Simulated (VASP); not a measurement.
Write the native input for VASP 6.6.1 that does the following.

| Item | Value |
| --- | --- |
| Task | single point |
| Functional | PBE |
| Potentials or basis | VASP PAW PBE potentials, release 64 (Ta_pv) |
| Cutoff | 520 eV |
| k mesh | 13 × 13 × 1 |
| Occupations | gaussian, width 0.1 eV |
| Spin | no spin polarisation |
| Dipole correction | yes |
| Further INCAR settings | ALGO = Normal; EDIFF = 1e-06; NBANDS = 24 |

The structure of Ta lies in POSCAR:

```
Ta
1.0
    2.8741561407      0.0000000000      0.0000000000
   -0.9580520469      2.7097803964      0.0000000000
    0.0000000000      0.0000000000     19.6934773239
Ta
3
Direct
    0.5000000000      0.5000000000      0.3847640412
    0.0000000000      0.0000000000      0.5000000092
    0.5000000000      0.5000000000      0.6152359496
```

The slab is cut from a database's or a generator's crystal, which needn't be the stable form of the element.

The cell isn't the ideal one: (1 1 0) slab, atoms relaxed.

These files were run (other wordings do the same):

INCAR

```
SYSTEM = Ta
PREC = Accurate ; ENCUT = 520
EDIFF = 1E-6 ; ISMEAR = 0
SIGMA = 0.1 ; LREAL = .FALSE.
LASPH = .TRUE. ; NELM = 60
ALGO = Normal ; ISIF = 2
LWAVE = .FALSE. ; LCHARG = .FALSE.
LDIPOL = .TRUE. ; IDIPOL = 3
DIPOL = 0.5 0.5 0.500 ; GGA = PE
NBANDS = 24
```

KPOINTS

```
regular mesh
0
G
  13 13 1
  0 0 0
```

Potentials or basis: VASP PAW PBE potentials, release 64 (Ta_pv).

Run with:

```sh
$ cat potpaw_PBE.64/Ta_pv/POTCAR > POTCAR
$ mpirun -np 1 vasp_std > vasp.out
```

It gave:

```yaml
Band_gap_on_the_k_mesh: none (metal or under the smearing width)
```

Run time: 3.7 min on 1 thread of Intel Xeon 6975P-C (shared host), peak memory 0.36 GiB.
